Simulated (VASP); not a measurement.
Set up this calculation in VASP 6.6.1, as the native input.

* Task: single point
* Functional: PBE
* Potentials or basis: VASP PAW PBE potentials, release 64 (In_d, Co, N)
* Cutoff: 520 eV
* k mesh: 4 × 4 × 4
* Occupations: gaussian, width 0.1 eV
* Spin: collinear spin, typed start
* Starting moments: [0.0, 3.0, 3.0, 3.0, 0.0] μB
* Dipole correction: no
* Further INCAR settings: ALGO = Normal; EDIFF = 1e-06; NBANDS = 34

The structure of InCo3N lies in POSCAR:

```
InCo3N
1.0
    3.8271013967      0.0000000000      0.0000000000
    0.0000000000      3.8271013967      0.0000000000
    0.0000000000      0.0000000000      3.8271013967
In Co N
1 3 1
Direct
    0.0000000000      0.0000000000      0.0000000000
    0.5000000000      0.5000000000      0.0000000000
    0.5000000000      0.0000000000      0.5000000000
    0.0000000000      0.5000000000      0.5000000000
    0.5000000000      0.5000000000      0.5000000000
```

The cell comes from a database or a generator and needn't be the stable form of this composition.

These files were run (other wordings do the same):

INCAR

```
SYSTEM = InCo3N
PREC = Accurate
ENCUT = 520
EDIFF = 1E-6
ISMEAR = 0
SIGMA = 0.1
LREAL = .FALSE.
LASPH = .TRUE.
NELM = 150
ALGO = Normal
ISIF = 2
LWAVE = .FALSE.
LCHARG = .FALSE.
ISPIN = 2
MAGMOM = 0 3 3 3 0
LORBIT = 11
LMAXMIX = 4
GGA = PE
NBANDS = 34
```

KPOINTS

```
Automatic mesh
0
G
  4 4 4
  0 0 0
```

Potentials or basis: VASP PAW PBE potentials, release 64 (In_d, Co, N).

Run with:

```console
$ cat potpaw_PBE.64/In_d/POTCAR potpaw_PBE.64/Co/POTCAR potpaw_PBE.64/N/POTCAR > POTCAR
$ mpirun -np 1 vasp_std > vasp.out
```

It gave:

```json
{
  "Pressure": "3.0 GPa",
  "Band gap on the k mesh": "none (metal or under the smearing width)",
  "Net moment": "2.72 μB per cell",
  "Site moments": "In -0.05; Co +0.91; N +0.10 μB",
  "Valence electrons inside the program's atomic spheres": "In 11.62; Co 8.38; N 3.71"
}
```

Caveat: the k mesh is coarse (spacing up to 0.41 Å⁻¹), so the values aren't converged.

It took 20 s on 1 thread of Intel(R) Xeon(R) 6975P-C (Granite Rapids) (shared host), peak memory 0.19 GiB.
